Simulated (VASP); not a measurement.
# K2TiF6 (P-3m1) in VASP: notebook

Runs on K2TiF6. Level: r2SCAN. Tasks: single point.

All numbers are computed with VASP 6.6.1; they aren't measurements. Logs are shortened: lines on timing, memory, paths and dates and some standing lists are left out, and cuts for length are marked.

### Step 1. The cell of the first run

The structure is trigonal, space group P-3m1 (No. 164). Conventional cell: a = 5.701 Å, b = 5.701 Å, c = 4.603 Å, α = 90.00°, β = 90.00°, γ = 120.00°. Within 3.8 Å of K (site symmetry 3m) lie 12 F at 2.79 to 2.98 Å and 3 Ti at 3.57 Å and 3 K at 3.77 Å. Within 2.5 Å of Ti (site symmetry -3m) lie 6 F at 1.87 Å. Within 2.5 Å of F (site symmetry m) lie 1 Ti at 1.87 Å.

### Step 2. Single point, r2SCAN

POSCAR reads:

```
K2TiF6
1.0
    5.7010732995      0.0000000000      0.0000000000
   -2.8505366498      4.9372743062      0.0000000000
    0.0000000000      0.0000000000      4.6027477242
K Ti F
2 1 6
Direct
    0.3333333333      0.6666666667      0.7003301359
    0.6666666667      0.3333333333      0.2996698641
    0.0000000000      0.0000000000      0.0000000000
    0.1575882615      0.8424117385      0.2265492238
    0.1575882615      0.3151765230      0.2265492238
    0.6848234770      0.8424117385      0.2265492238
    0.8424117385      0.1575882615      0.7734507762
    0.3151765230      0.1575882615      0.7734507762
    0.8424117385      0.6848234770      0.7734507762
```

INCAR.step1 reads:

```
  ALGO = Normal
  EDIFF = 1E-4
  ENCUT = 520
  GGA = PE
  ISMEAR = 0
  LASPH = T
  LCHARG = F
  LREAL = F
  LWAVE = T
  NBANDS = 46
  NELM = 100
  PREC = Accurate
  SIGMA = 0.02
```

INCAR.step2 reads:

```
  ALGO = Normal
  EDIFF = 1E-6
  ENCUT = 520
  ISIF = 2
  ISMEAR = 0
  ISTART = 1
  LASPH = T
  LCHARG = F
  LMIXTAU = T
  LREAL = F
  LWAVE = F
  METAGGA = R2SCAN
  NBANDS = 46
  NELM = 100
  PREC = Accurate
  SIGMA = 0.02
```

KPOINTS reads:

```
k-points
0
Gamma
  6 6 6
```

Potentials or basis: VASP PAW PBE potentials, release 64 (K_sv, Ti_sv, F).

Launch:

```sh
> cat potpaw_PBE.64/K_sv/POTCAR potpaw_PBE.64/Ti_sv/POTCAR potpaw_PBE.64/F/POTCAR > POTCAR
> cp INCAR.step1 INCAR
> mpirun -np 1 vasp_std > vasp.out
> cp INCAR.step2 INCAR
> mpirun -np 1 vasp_std > vasp.out
```

OUTCAR:

```text
EDIFF = 1E-6
   ENCUT = 520
   ISIF = 2
   ISMEAR = 0
   ISTART = 1
   LASPH = T
   LREAL = F
   METAGGA = R2SCAN
   NELM = 100
   PREC = Accurate

 ion  position               nearest neighbor table
   1  0.333  0.667  0.700-   4 2.79   6 2.79   5 2.79   2 3.77   2 3.77   2 3.77
   2  0.667  0.333  0.300-   7 2.79   8 2.79   9 2.79   1 3.77   1 3.77   1 3.77
   3  0.000  0.000  0.000-   6 1.87   8 1.87   5 1.87   9 1.87   4 1.87   7 1.87
   4  0.158  0.842  0.227-   3 1.87   1 2.79
   5  0.158  0.315  0.227-   3 1.87   1 2.79
   6  0.685  0.842  0.227-   3 1.87   1 2.79
   7  0.842  0.158  0.773-   3 1.87   2 2.79
   8  0.315  0.158  0.773-   3 1.87   2 2.79
   9  0.842  0.685  0.773-   3 1.87   2 2.79

  LATTYP: Found a hexagonal cell.
 ALAT       =     5.7010732995
 C/A-ratio  =     0.8073475787

  Lattice vectors:

 A1 = (   5.7010732995,   0.0000000000,   0.0000000000)
 A2 = (  -2.8505366498,   4.9372743062,   0.0000000000)
 A3 = (   0.0000000000,   0.0000000000,   4.6027477242)

Analysis of symmetry for initial positions (statically):
=====================================================================
 Subroutine PRICEL returns:
 Original cell was already a primitive cell.

 Routine SETGRP: Setting up the symmetry group for a
 hexagonal supercell.

 Subroutine GETGRP returns: Found 12 space group operations
 (whereof 12 operations were pure point group operations)
 out of a pool of 24 trial point group operations.

The static configuration has the point symmetry D_3d.

Analysis of symmetry for dynamics (positions and initial velocities):
=====================================================================
 Subroutine PRICEL returns:
 Original cell was already a primitive cell.

 Routine SETGRP: Setting up the symmetry group for a
 hexagonal supercell.

 Subroutine GETGRP returns: Found 12 space group operations
 (whereof 12 operations were pure point group operations)
 out of a pool of 24 trial point group operations.

The dynamic configuration has the point symmetry D_3d.

 Subroutine INISYM returns: Found 12 space group operations
 (whereof 12 operations are pure point group operations),
 and found     1 'primitive' translations

----------------------------------------------------------------------------------------

                                     Primitive cell

  volume of cell :     129.5571

  direct lattice vectors                    reciprocal lattice vectors
     5.701073299  0.000000000  0.000000000     0.175405568  0.101270452  0.000000000
    -2.850536650  4.937274306  0.000000000     0.000000000  0.202540904  0.000000000
     0.000000000  0.000000000  4.602747724     0.000000000  0.000000000  0.217261527

  length of vectors
     5.701073299  5.701073300  4.602747724     0.202540904  0.202540904  0.217261527

  position of ions in fractional coordinates (direct lattice)
     0.333333333  0.666666667  0.700330136
     0.666666667  0.333333333  0.299669864
     0.000000000  0.000000000  0.000000000
     0.157588262  0.842411738  0.226549224
     0.157588262  0.315176523  0.226549224
     0.684823477  0.842411738  0.226549224
     0.842411738  0.157588262  0.773450776
     0.315176523  0.157588262  0.773450776
     0.842411738  0.684823477  0.773450776

  ion indices of the primitive-cell ions
   primitive index   ion index
                 1           1
                 2           2
                 3           3
                 4           4
                 5           5
                 6           6
                 7           7
                 8           8
                 9           9

----------------------------------------------------------------------------------------

 KPOINTS: k-points

Automatic generation of k-mesh.
 Grid dimensions read from file:
 generate k-points for:    6    6    6

 Generating k-lattice:

  Cartesian coordinates                     Fractional coordinates (reciprocal lattice)
     0.029234261  0.016878409  0.000000000     0.166666667  0.000000000  0.000000000
     0.000000000  0.033756817  0.000000000     0.000000000  0.166666667  0.000000000
     0.000000000  0.000000000  0.036210255     0.000000000  0.000000000  0.166666667

  Length of vectors
     0.033756817  0.033756817  0.036210255

  Shift w.r.t. Gamma in fractional coordinates (k-lattice)
     0.000000000  0.000000000  0.000000000

 Subroutine IBZKPT returns following result:
 ===========================================

 Found     34 irreducible k-points:

 Following reciprocal coordinates:
            Coordinates               Weight
  0.000000  0.000000  0.000000      1.000000
  0.166667  0.000000  0.000000      6.000000
  0.333333  0.000000  0.000000      6.000000
  0.500000  0.000000  0.000000      3.000000
  0.166667  0.166667  0.000000      6.000000
  0.333333  0.166667  0.000000     12.000000
[... 16 lines left out ...]
  0.500000  0.000000  0.333333      6.000000
  0.166667  0.166667  0.333333     12.000000
 [... further k-points ...]
   k-points           NKPTS =     34   k-points in BZ     NKDIM =     34   number of bands    NBANDS=     46
   number of dos      NEDOS =    301   number of ions     NIONS =      9
   total plane-waves  NPLWV =  63504
   dimension x,y,z NGX =    42 NGY =   42 NGZ =   36
   dimension x,y,z NGXF=    84 NGYF=   84 NGZF=   72
   ions per type =               2   1   6
   NGX,Y,Z   is equivalent  to a cutoff of  12.25, 12.25, 13.00 a.u.
   NGXF,Y,Z  is equivalent  to a cutoff of  24.49, 24.49, 26.01 a.u.
 SYSTEM =  unknown system
   PREC   = accura    normal or accurate (medium, high low for compatibility)
   ISTART =      1    job   : 0-new  1-cont  2-samecut
   ICHARG =      0    charge: 1-file 2-atom 10-const
   ISPIN  =      1    spin polarized calculation?
   LNONCOLLINEAR =      F non collinear calculations
   LSORBIT =      F    spin-orbit coupling
   LASPH  =      T    aspherical Exc in radial PAW
   ENCUT  =  520.0 eV  38.22 Ry    6.18 a.u.  10.60 10.60  8.56*2*pi/ulx,y,z
   NELM   =    100;   NELMIN=  2; NELMDL=  0     # of ELM steps
   EDIFF  = 0.1E-05   stopping-criterion for ELM
   LREAL  =      F    real-space projection
   EDIFFG = 0.1E-04   stopping-criterion for IOM
   NSW    =      0    number of steps for IOM
   IBRION =     -1    ionic relax: 0-MD 1-quasi-New 2-CG
   NFREE  =      0    steps in history (QN), initial steepest desc. (CG)
   ISIF   =      2    stress and relaxation
   ISYM   =      2    0-nonsym 1-usesym 2-fastsym
   POTIM  = 0.5000    time-step for ionic-motion
   TEBEG  =    0.0;   TEEND  =   0.0 temperature during run
   PSTRESS=    0.0 pullay stress
   NELECT =      72.0000    total number of electrons
   NUPDOWN=      -1.0000    fix difference up-down
   EMIN   =  10.00;   EMAX   =-10.00  energy-range for DOS
   EFERMI =   0.00;   METHOD = LEGACY
   ISMEAR =     0;   SIGMA  =   0.02  broadening in eV -4-tet -1-fermi 0-gaus
   EFERMI_NEDOS =   21; number of points for ismear=-14 and -15
   IALGO  =     38    algorithm
   IMIX   =      4    mixing-type and parameters
     AMIX     =   0.40;   BMIX     =  1.00
     AMIX_MAG =   1.60;   BMIX_MAG =  1.00
  volume/ion in A,a.u.               =      14.40        97.14
  Fermi-wavevector in a.u.,A,eV,Ry     =   1.345959  2.543495 24.648408  1.811607
  Thomas-Fermi vector in A             =   2.473830
   LORBIT       =      0    0 simple, 1 ext, 2 COOP (PROOUT), +10 PAW based schemes
   METAGGA = R2SCAN    functional components
   LHFCALC =     F    Hartree Fock is set to
   AEXX    =    0.0000 exact exchange contribution
   IVDW    =     0    specifies the selected vdW correction
   LEPSILON=     F    determine dielectric tensor
   LRPA    =     F    only Hartree local field effects (RPA)
 non-spin polarized calculation
 Gauss-broadening in eV      SIGMA  =   0.02
  energy-cutoff  :      520.00
  volume of cell :      129.56
 maximum number of plane-waves:      3521
   NGX = 21   NGY = 21   NGZ = 17

 number of electron      71.9999963 magnetization

 Free energy of the ion-electron system (eV)
  ---------------------------------------------------
  ext. energy  EPLUGINS =         0.00000000
  ---------------------------------------------------
  free energy    TOTEN  =       -75.27451164 eV

  energy without entropy =      -75.27451164  energy(sigma->0) =      -75.27451164

 E-fermi :  -2.6231     XC(G=0):  -9.8307

 val. band max:       -2.7757188174   @ k =   0.1667   0.0000   0.3333
 cond. band min:       2.7148083579   @ k =   0.0000   0.0000   0.0000
 fundamental gap:      5.4905271753
 Fermi energy:        -2.6231241180

 k-point     1 :       0.0000    0.0000    0.0000
  band No.  band energies     occupation
      1     -60.0809      2.00000
      2     -35.3944      2.00000
      3     -35.3943      2.00000
      4     -35.3538      2.00000
      5     -29.1611      2.00000
      6     -29.1048      2.00000
[... 38 lines left out ...]
     45       9.6610      0.00000
     46      10.0985      0.00000

 k-point     2 :       0.1667    0.0000    0.0000
  band No.  band energies     occupation
      1     -60.0809      2.00000
      2     -35.3945      2.00000
      3     -35.3944      2.00000
      4     -35.3538      2.00000
      5     -29.1568      2.00000
      6     -29.1075      2.00000
[... 38 lines left out ...]
     45       9.6854      0.00000
     46       9.9658      0.00000

 k-point     3 :       0.3333    0.0000    0.0000
  band No.  band energies     occupation
      1     -60.0809      2.00000
      2     -35.3948      2.00000
      3     -35.3944      2.00000
      4     -35.3537      2.00000
      5     -29.1462      2.00000
      6     -29.1147      2.00000
[... 1018 lines left out ...]
     45       9.9120      0.00000
     46       9.9869      0.00000

 k-point    24 :       0.1667    0.1667    0.3333
  band No.  band energies     occupation
      1     -60.0809      2.00000
      2     -35.3941      2.00000
      3     -35.3940      2.00000
      4     -35.3558      2.00000
      5     -29.1392      2.00000
      6     -29.1144      2.00000
[... 38 lines left out ...]
     45       9.6807      0.00000
     46       9.7936      0.00000

 [... further k-points ...]

------------------------ aborting loop because EDIFF is reached ----------------------------------------

  FORCE on cell =-STRESS in cart. coord.  units (eV):
  Direction    XX          YY          ZZ          XY          YZ          ZX
  --------------------------------------------------------------------------------------
  -------------------------------------------------------------------------------------
  Total        0.3733386      0.3733386      0.2649253     -0.0000000      0.0000000     -0.0000000
  in kB        4.6169213      4.6169213      3.2762198     -0.0000000      0.0000000     -0.0000000
  external PRESSURE =       4.1700208 kB  Pullay stress =       0.0000000 kB

 VOLUME and BASIS-vectors are now :
 -----------------------------------------------------------------------------
  energy-cutoff  :      520.00
  volume of cell :      129.56
      direct lattice vectors                 reciprocal lattice vectors
     5.701073299  0.000000000  0.000000000     0.175405568  0.101270452  0.000000000
    -2.850536650  4.937274306  0.000000000     0.000000000  0.202540904  0.000000000
     0.000000000  0.000000000  4.602747724     0.000000000  0.000000000  0.217261527

 POSITION                                       TOTAL-FORCE (eV/Angst)
 -----------------------------------------------------------------------------------
     -0.00000      3.29152      3.22344         0.000000      0.000000     -0.009085
      2.85054      1.64576      1.37930         0.000000      0.000000      0.009085
      0.00000      0.00000      0.00000         0.000000      0.000000      0.000000
     -1.50290      4.15922      1.04275         0.105706     -0.061029      0.082935
     -0.00000      1.55611      1.04275        -0.000000      0.122058      0.082935
      1.50290      4.15922      1.04275        -0.105706     -0.061029      0.082935
      4.35344      0.77806      3.56000        -0.105706      0.061029     -0.082935
      1.34763      0.77806      3.56000         0.105706      0.061029     -0.082935
      2.85054      3.38116      3.56000         0.000000     -0.122058     -0.082935
 -----------------------------------------------------------------------------------
    total drift:                               -0.000000      0.000000     -0.000000

  FREE ENERGIE OF THE ION-ELECTRON SYSTEM (eV)
  ---------------------------------------------------
  free  energy   TOTEN  =       -75.2745116366 eV

  energy  without entropy=      -75.2745116366  energy(sigma->0) =      -75.27451164
```

It took 10 min on 1 thread of AMD EPYC 9R45 (Zen 5), shared host; peak memory 0.32 GiB.

What came out:

* Free energy: -75.2745 eV
* Pressure: 0.4 GPa
* Largest force: 0.148 eV/Å
* Band gap on the k mesh: 5.49 eV (least direct gap 5.50 eV)

Forces in eV/Å, atoms in the order of the input:
```
K    0.000  0.000 -0.009
K    0.000  0.000  0.009
Ti   0.000  0.000  0.000
F    0.106 -0.061  0.083
F    0.000  0.122  0.083
F   -0.106 -0.061  0.083
F   -0.106  0.061 -0.083
F    0.106  0.061 -0.083
F    0.000 -0.122 -0.083
```

Stress tensor (GPa, compression positive):
```
0.46 0.00 0.00
0.00 0.46 0.00
0.00 0.00 0.33
```

Caveat: the PAW data sets were made with another functional, which shifts forces and pressure a little. A k mesh can miss the band edges.

### Step 3. Single point, r2SCAN

POSCAR reads:

```
K2TiF6
1.0
    5.7038213067      0.0000000000      0.0000000000
   -2.8519106534      4.9396541503      0.0000000000
    0.0000000000      0.0000000000      4.6055868117
K Ti F
2 1 6
Direct
    0.3333333333      0.6666666667      0.6984674374
    0.6666666667      0.3333333333      0.3015325626
    0.0000000000      0.0000000000      0.0000000000
    0.1578001823      0.8421998177      0.2263363805
    0.1578001823      0.3156003645      0.2263363805
    0.6843996355      0.8421998177      0.2263363805
    0.8421998177      0.1578001823      0.7736636195
    0.3156003645      0.1578001823      0.7736636195
    0.8421998177      0.6843996355      0.7736636195
```

INCAR.step1 reads:

```
PREC     = Accurate       # precision mode
ENCUT    = 520            # plane-wave cutoff, eV
ISMEAR   = 0              # smearing method
SIGMA    = 0.1            # smearing width, eV
LREAL    = False          # projectors in reciprocal space
LASPH    = True           # aspherical terms in the spheres
NELM     = 100            # most SCF steps
NBANDS   = 46             # bands
GGA      = PE             # functional
ALGO     = Normal         # electronic algorithm
EDIFF    = 1E-4           # SCF threshold, eV
LWAVE    = True           # write WAVECAR
LCHARG   = False          # write CHGCAR
```

INCAR.step2 reads:

```
PREC     = Accurate       # precision mode
ENCUT    = 520            # plane-wave cutoff, eV
EDIFF    = 1E-7           # SCF threshold, eV
ISMEAR   = 0              # smearing method
SIGMA    = 0.1            # smearing width, eV
LREAL    = False          # projectors in reciprocal space
LASPH    = True           # aspherical terms in the spheres
NELM     = 100            # most SCF steps
ALGO     = Normal         # electronic algorithm
ISIF     = 2              # what is computed and relaxed
LWAVE    = False          # write WAVECAR
LCHARG   = False          # write CHGCAR
METAGGA  = R2SCAN         # meta-GGA
LMIXTAU  = True         
NBANDS   = 46             # bands
ISTART   = 1
```

KPOINTS reads:

```
Automatic mesh
0
Gamma
  6 6 4
```

Potentials or basis: VASP PAW PBE potentials, release 64 (K_sv, Ti_sv, F).

Launch:

```sh
> cat potpaw_PBE.64/K_sv/POTCAR potpaw_PBE.64/Ti_sv/POTCAR potpaw_PBE.64/F/POTCAR > POTCAR
> cp INCAR.step1 INCAR
> mpirun -np 1 vasp_std > vasp.out
> cp INCAR.step2 INCAR
> mpirun -np 1 vasp_std > vasp.out
```

Run time: 8.8 min. Hardware: 1 thread of AMD EPYC 9R45 (Zen 5), shared host; peak memory 0.29 GiB.

Results (log left out):

```
Free energy            : -75.2762 eV
Pressure               : 0.2 GPa
Largest force          : 0.096 eV/Å
Band gap on the k mesh : 5.47 eV
```

Forces in eV/Å, atoms in the order of the input:
```
K    0.000  0.000  0.006
K    0.000  0.000 -0.006
Ti   0.000  0.000  0.000
F    0.063 -0.036  0.063
F    0.000  0.073  0.063
F   -0.063 -0.036  0.063
F   -0.063  0.036 -0.063
F    0.063  0.036 -0.063
F    0.000 -0.073 -0.063
```

Levels at points of the mesh, in eV from the valence-band top:
```tsv
k point	band 34	band 35	band 36	band 37	band 38	band 39
(0.00, 0.00, 0.00)	-0.07	-0.07	0.00	5.47	5.53	5.53
(0.50, 0.00, 0.00)	-0.24	-0.16	-0.06	5.51	5.58	5.65
(0.00, 0.00, 0.50)	-0.17	-0.03	-0.03	5.52	5.52	5.54
(0.50, 0.00, 0.50)	-0.25	-0.25	-0.04	5.50	5.59	5.63
```

Caveat: the PAW data sets were made with another functional, which shifts forces and pressure a little. A k mesh can miss the band edges.
